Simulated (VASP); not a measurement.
# K (Im-3m) in VASP: further runs

The runs below take K through single point, relaxation of cell and atoms, with PBEsol, PBE.

Program: VASP 6.6.1. These are calculated values, not measurements. Logs are shortened: lines on timing, memory, paths and dates and some standing lists are left out, and cuts for length are marked.

## (1) The structure

The structure is cubic, space group Im-3m (No. 229). Conventional cell: a = 5.328 Å, b = 5.328 Å, c = 5.328 Å, α = 90.00°, β = 90.00°, γ = 90.00°.

## (2) Single point, PBEsol

INCAR reads:

```
PREC = Accurate ; ENCUT = 520
EDIFF = 1E-7 ; ISMEAR = -1
SIGMA = 0.08 ; LREAL = F
LASPH = T ; NELM = 60
ALGO = Normal ; ISIF = 2
LWAVE = F ; LCHARG = F
GGA = PS ; NBANDS = 16
```

KPOINTS reads:

```
regular mesh
0
Gamma
  6 6 6
```

POSCAR reads:

```
K
1.0
    0.0000000000      5.3280000000      0.0000000000
    0.0000000000      0.0000000000      5.3280000000
    5.3280000000      0.0000000000      0.0000000000
K
2
Direct
    0.0000000000      0.0000000000      0.0000000000
    0.5000000000      0.5000000000      0.5000000000
```

Potentials or basis: VASP PAW PBE potentials, release 64 (K_sv).

On the command line:

```sh
cat potpaw_PBE.64/K_sv/POTCAR > POTCAR
mpirun -np 1 vasp_std > vasp.out
```

OUTCAR:

```text
PREC = Accurate
   ENCUT = 520
   EDIFF = 1E-7
   ISMEAR = -1
   LREAL = F
   LASPH = T
   NELM = 60
   ISIF = 2
   GGA = PS

 ion  position               nearest neighbor table
   1  0.000  0.000  0.000-
   2  0.500  0.500  0.500-

  LATTYP: Found a simple cubic cell.
 ALAT       =     5.3280000000

  Lattice vectors:

 A1 = (   0.0000000000,   5.3280000000,   0.0000000000)
 A2 = (   0.0000000000,   0.0000000000,   5.3280000000)
 A3 = (   5.3280000000,   0.0000000000,   0.0000000000)

Analysis of symmetry for initial positions (statically):
=====================================================================
 Subroutine PRICEL returns following result:

  LATTYP: Found a body centered cubic cell.
 ALAT       =     5.3280000000

  Lattice vectors:

 A1 = (  -2.6640000000,   2.6640000000,   2.6640000000)
 A2 = (   2.6640000000,  -2.6640000000,   2.6640000000)
 A3 = (   2.6640000000,   2.6640000000,  -2.6640000000)

   2 primitive cells build up your supercell.

 Routine SETGRP: Setting up the symmetry group for a
 simple cubic supercell.

 Subroutine GETGRP returns: Found 48 space group operations
 (whereof 48 operations were pure point group operations)
 out of a pool of 48 trial point group operations.

The static configuration has the point symmetry O_h .

Analysis of symmetry for dynamics (positions and initial velocities):
=====================================================================
 Subroutine PRICEL returns following result:

  LATTYP: Found a body centered cubic cell.
 ALAT       =     5.3280000000

  Lattice vectors:

 A1 = (  -2.6640000000,   2.6640000000,   2.6640000000)
 A2 = (   2.6640000000,  -2.6640000000,   2.6640000000)
 A3 = (   2.6640000000,   2.6640000000,  -2.6640000000)

   2 primitive cells build up your supercell.

 Routine SETGRP: Setting up the symmetry group for a
 simple cubic supercell.

 Subroutine GETGRP returns: Found 48 space group operations
 (whereof 48 operations were pure point group operations)
 out of a pool of 48 trial point group operations.

The dynamic configuration has the point symmetry O_h .

 Subroutine INISYM returns: Found 48 space group operations
 (whereof 48 operations are pure point group operations),
 and found     2 'primitive' translations

----------------------------------------------------------------------------------------

                                     Primitive cell

  volume of cell :      75.6245

  direct lattice vectors                    reciprocal lattice vectors
    -2.664000000  2.664000000  2.664000000     0.000000000  0.187687688  0.187687688
     2.664000000 -2.664000000  2.664000000     0.187687688 -0.000000000  0.187687688
     2.664000000  2.664000000 -2.664000000     0.187687688  0.187687688  0.000000000

  length of vectors
     4.614183351  4.614183351  4.614183351     0.265430473  0.265430473  0.265430473

  position of ions in fractional coordinates (direct lattice)
     0.000000000  0.000000000  0.000000000

  ion indices of the primitive-cell ions
   primitive index   ion index
                 1           1

----------------------------------------------------------------------------------------

 KPOINTS: regular mesh

Automatic generation of k-mesh.
 Grid dimensions read from file:
 generate k-points for:    6    6    6

 Generating k-lattice:

  Cartesian coordinates                     Fractional coordinates (reciprocal lattice)
     0.000000000  0.031281281  0.000000000     0.166666667  0.000000000  0.000000000
     0.000000000  0.000000000  0.031281281     0.000000000  0.166666667  0.000000000
     0.031281281  0.000000000  0.000000000     0.000000000  0.000000000  0.166666667

  Length of vectors
     0.031281281  0.031281281  0.031281281

  Shift w.r.t. Gamma in fractional coordinates (k-lattice)
     0.000000000  0.000000000  0.000000000

 Subroutine IBZKPT returns following result:
 ===========================================

 Found     20 irreducible k-points:

 Following reciprocal coordinates:
            Coordinates               Weight
  0.000000  0.000000  0.000000      1.000000
  0.166667  0.000000  0.000000      6.000000
  0.333333  0.000000  0.000000      6.000000
  0.500000  0.000000  0.000000      3.000000
  0.166667  0.166667  0.000000     12.000000
  0.333333  0.166667  0.000000     24.000000
[... 12 lines left out ...]
  0.500000  0.500000  0.333333      6.000000
  0.500000  0.500000  0.500000      1.000000
   k-points           NKPTS =     20   k-points in BZ     NKDIM =     20   number of bands    NBANDS=     16
   number of dos      NEDOS =    301   number of ions     NIONS =      2
   total plane-waves  NPLWV =  64000
   dimension x,y,z NGX =    40 NGY =   40 NGZ =   40
   dimension x,y,z NGXF=    80 NGYF=   80 NGZF=   80
   ions per type =               2
   NGX,Y,Z   is equivalent  to a cutoff of  12.48, 12.48, 12.48 a.u.
   NGXF,Y,Z  is equivalent  to a cutoff of  24.96, 24.96, 24.96 a.u.
 SYSTEM =  unknown system
   PREC   = accura    normal or accurate (medium, high low for compatibility)
   ISTART =      0    job   : 0-new  1-cont  2-samecut
   ICHARG =      2    charge: 1-file 2-atom 10-const
   ISPIN  =      1    spin polarized calculation?
   LNONCOLLINEAR =      F non collinear calculations
   LSORBIT =      F    spin-orbit coupling
   LASPH  =      T    aspherical Exc in radial PAW
   ENCUT  =  520.0 eV  38.22 Ry    6.18 a.u.   9.91  9.91  9.91*2*pi/ulx,y,z
   NELM   =     60;   NELMIN=  2; NELMDL= -5     # of ELM steps
   EDIFF  = 0.1E-06   stopping-criterion for ELM
   LREAL  =      F    real-space projection
   EDIFFG = 0.1E-05   stopping-criterion for IOM
   NSW    =      0    number of steps for IOM
   IBRION =     -1    ionic relax: 0-MD 1-quasi-New 2-CG
   NFREE  =      0    steps in history (QN), initial steepest desc. (CG)
   ISIF   =      2    stress and relaxation
   ISYM   =      2    0-nonsym 1-usesym 2-fastsym
   POTIM  = 0.5000    time-step for ionic-motion
   TEBEG  =    0.0;   TEEND  =   0.0 temperature during run
   PSTRESS=    0.0 pullay stress
   NELECT =      18.0000    total number of electrons
   NUPDOWN=      -1.0000    fix difference up-down
   EMIN   =  10.00;   EMAX   =-10.00  energy-range for DOS
   EFERMI =   0.00;   METHOD = LEGACY
   ISMEAR =    -1;   SIGMA  =   0.08  broadening in eV -4-tet -1-fermi 0-gaus
   EFERMI_NEDOS =   21; number of points for ismear=-14 and -15
   IALGO  =     38    algorithm
   IMIX   =      4    mixing-type and parameters
     AMIX     =   0.40;   BMIX     =  1.00
     AMIX_MAG =   1.60;   BMIX_MAG =  1.00
  volume/ion in A,a.u.               =      75.62       510.34
  Fermi-wavevector in a.u.,A,eV,Ry     =   0.805258  1.521716  8.822557  0.648440
  Thomas-Fermi vector in A             =   1.913468
   LORBIT       =      0    0 simple, 1 ext, 2 COOP (PROOUT), +10 PAW based schemes
   GGA     = PS    functional components
   LHFCALC =     F    Hartree Fock is set to
   AEXX    =    0.0000 exact exchange contribution
   IVDW    =     0    specifies the selected vdW correction
   LEPSILON=     F    determine dielectric tensor
   LRPA    =     F    only Hartree local field effects (RPA)
 non-spin polarized calculation
  energy-cutoff  :      520.00
  volume of cell :      151.25
 maximum number of plane-waves:      4092
 NGX is ok and might be reduce to    40
   NGX = 19   NGY = 19   NGZ = 19

 number of electron      17.9999998 magnetization

 Free energy of the ion-electron system (eV)
  ---------------------------------------------------
  ext. energy  EPLUGINS =         0.00000000
  ---------------------------------------------------
  free energy    TOTEN  =        -2.27889701 eV

  energy without entropy =       -2.24214276  energy(sigma->0) =       -2.26051989

 E-fermi :  -0.2328     XC(G=0):  -5.6276

 val. band max:       -0.3388078376   @ k =   0.5000   0.3333   0.0000
 cond. band min:      -0.1939741640   @ k =   0.5000   0.3333   0.1667
 fundamental gap:      0.1448336736
 Fermi energy:        -0.2327988055

 k-point     1 :       0.0000    0.0000    0.0000
  band No.  band energies     occupation
      1     -32.2367      2.00000
      2     -32.2301      2.00000
      3     -15.7933      2.00000
      4     -15.7933      2.00000
      5     -15.7933      2.00000
      6     -15.7483      2.00000
[... 8 lines left out ...]
     15       4.0434      0.00000
     16       4.0434      0.00000

 k-point     2 :       0.1667    0.0000    0.0000
  band No.  band energies     occupation
      1     -32.2362      2.00000
      2     -32.2305      2.00000
      3     -15.7926      2.00000
      4     -15.7901      2.00000
      5     -15.7901      2.00000
      6     -15.7537      2.00000
[... 8 lines left out ...]
     15       3.8605      0.00000
     16       3.8605      0.00000

 k-point     3 :       0.3333    0.0000    0.0000
  band No.  band energies     occupation
      1     -32.2349      2.00000
      2     -32.2316      2.00000
      3     -15.7891      2.00000
      4     -15.7815      2.00000
      5     -15.7815      2.00000
      6     -15.7667      2.00000
[... 8 lines left out ...]
     15       3.5181      0.00000
     16       3.5181      0.00000

 k-point     4 :       0.5000    0.0000    0.0000
  band No.  band energies     occupation
      1     -32.2332      2.00000
      2     -32.2332      2.00000
      3     -15.7803      2.00000
      4     -15.7803      2.00000
      5     -15.7701      2.00000
      6     -15.7701      2.00000
[... 8 lines left out ...]
     15       3.2558      0.00000
     16       3.2558      0.00000
[... 248 lines left out ...]
 k-point    18 :       0.5000    0.3333    0.3333
  band No.  band energies     occupation
      1     -32.2329      2.00000
      2     -32.2329      2.00000
      3     -15.7967      2.00000
      4     -15.7967      2.00000
      5     -15.7764      2.00000
      6     -15.7764      2.00000
[... 8 lines left out ...]
     15       3.7847      0.00000
     16       3.7847      0.00000

 k-point    19 :       0.5000    0.5000    0.3333
  band No.  band energies     occupation
      1     -32.2329      2.00000
      2     -32.2329      2.00000
      3     -15.7942      2.00000
      4     -15.7942      2.00000
      5     -15.7762      2.00000
      6     -15.7762      2.00000
[... 8 lines left out ...]
     15       3.3433      0.00000
     16       3.3433      0.00000

 k-point    20 :       0.5000    0.5000    0.5000
  band No.  band energies     occupation
      1     -32.2328      2.00000
      2     -32.2328      2.00000
      3     -15.7784      2.00000
      4     -15.7784      2.00000
      5     -15.7784      2.00000
      6     -15.7784      2.00000
[... 8 lines left out ...]
     15       2.7403      0.00000
     16       2.7403      0.00000

------------------------ aborting loop because EDIFF is reached ----------------------------------------

  FORCE on cell =-STRESS in cart. coord.  units (eV):
  Direction    XX          YY          ZZ          XY          YZ          ZX
  --------------------------------------------------------------------------------------
  -------------------------------------------------------------------------------------
  Total       -0.2024689     -0.2024689     -0.2024689      0.0000000      0.0000000     -0.0000000
  in kB       -2.1447479     -2.1447479     -2.1447479      0.0000000      0.0000000     -0.0000000
  external PRESSURE =      -2.1447479 kB  Pullay stress =       0.0000000 kB

 VOLUME and BASIS-vectors are now :
 -----------------------------------------------------------------------------
  energy-cutoff  :      520.00
  volume of cell :      151.25
      direct lattice vectors                 reciprocal lattice vectors
     0.000000000  5.328000000  0.000000000     0.000000000  0.187687688  0.000000000
     0.000000000  0.000000000  5.328000000     0.000000000  0.000000000  0.187687688
     5.328000000  0.000000000  0.000000000     0.187687688  0.000000000  0.000000000

 POSITION                                       TOTAL-FORCE (eV/Angst)
 -----------------------------------------------------------------------------------
      0.00000      0.00000      0.00000         0.000000      0.000000      0.000000
      2.66400      2.66400      2.66400        -0.000000     -0.000000     -0.000000
 -----------------------------------------------------------------------------------
    total drift:                               -0.000000     -0.000000      0.000000

  FREE ENERGIE OF THE ION-ELECTRON SYSTEM (eV)
  ---------------------------------------------------
  free  energy   TOTEN  =        -2.2788970083 eV

  energy  without entropy=       -2.2421427630  energy(sigma->0) =       -2.26051989
```

It took 16 s on 1 thread of Intel Xeon 6975P-C (Granite Rapids), shared host; peak memory 0.23 GiB.

Results:

```
Free energy            : -2.2789 eV
Pressure               : -0.2 GPa
Band gap on the k mesh : none (metal or under the smearing width)
```

Levels at points of the mesh, in eV from the Fermi level:
| k point | band 5 | band 6 | band 7 | band 8 | band 9 | band 10 | band 11 | band 12 | band 13 | band 14 |
| --- | --- | --- | --- | --- | --- | --- | --- | --- | --- | --- |
| (0.00, 0.00, 0.00) | -15.56 | -15.52 | -15.52 | -15.52 | -2.11 | 1.70 | 1.70 | 3.40 | 3.40 | 3.40 |
| (0.50, 0.00, 0.00) | -15.54 | -15.54 | -15.54 | -15.54 | -0.68 | -0.68 | 2.87 | 2.87 | 3.49 | 3.49 |
| (0.50, 0.50, 0.00) | -15.54 | -15.54 | -15.52 | -15.52 | 0.45 | 0.45 | 0.68 | 0.68 | 3.16 | 3.16 |
| (0.50, 0.50, 0.50) | -15.55 | -15.55 | -15.55 | -15.55 | 1.47 | 1.47 | 1.47 | 1.47 | 1.47 | 1.47 |

Caveat: the PAW data sets were made with another functional, which shifts forces and pressure a little.

[end of part 1 of 2]
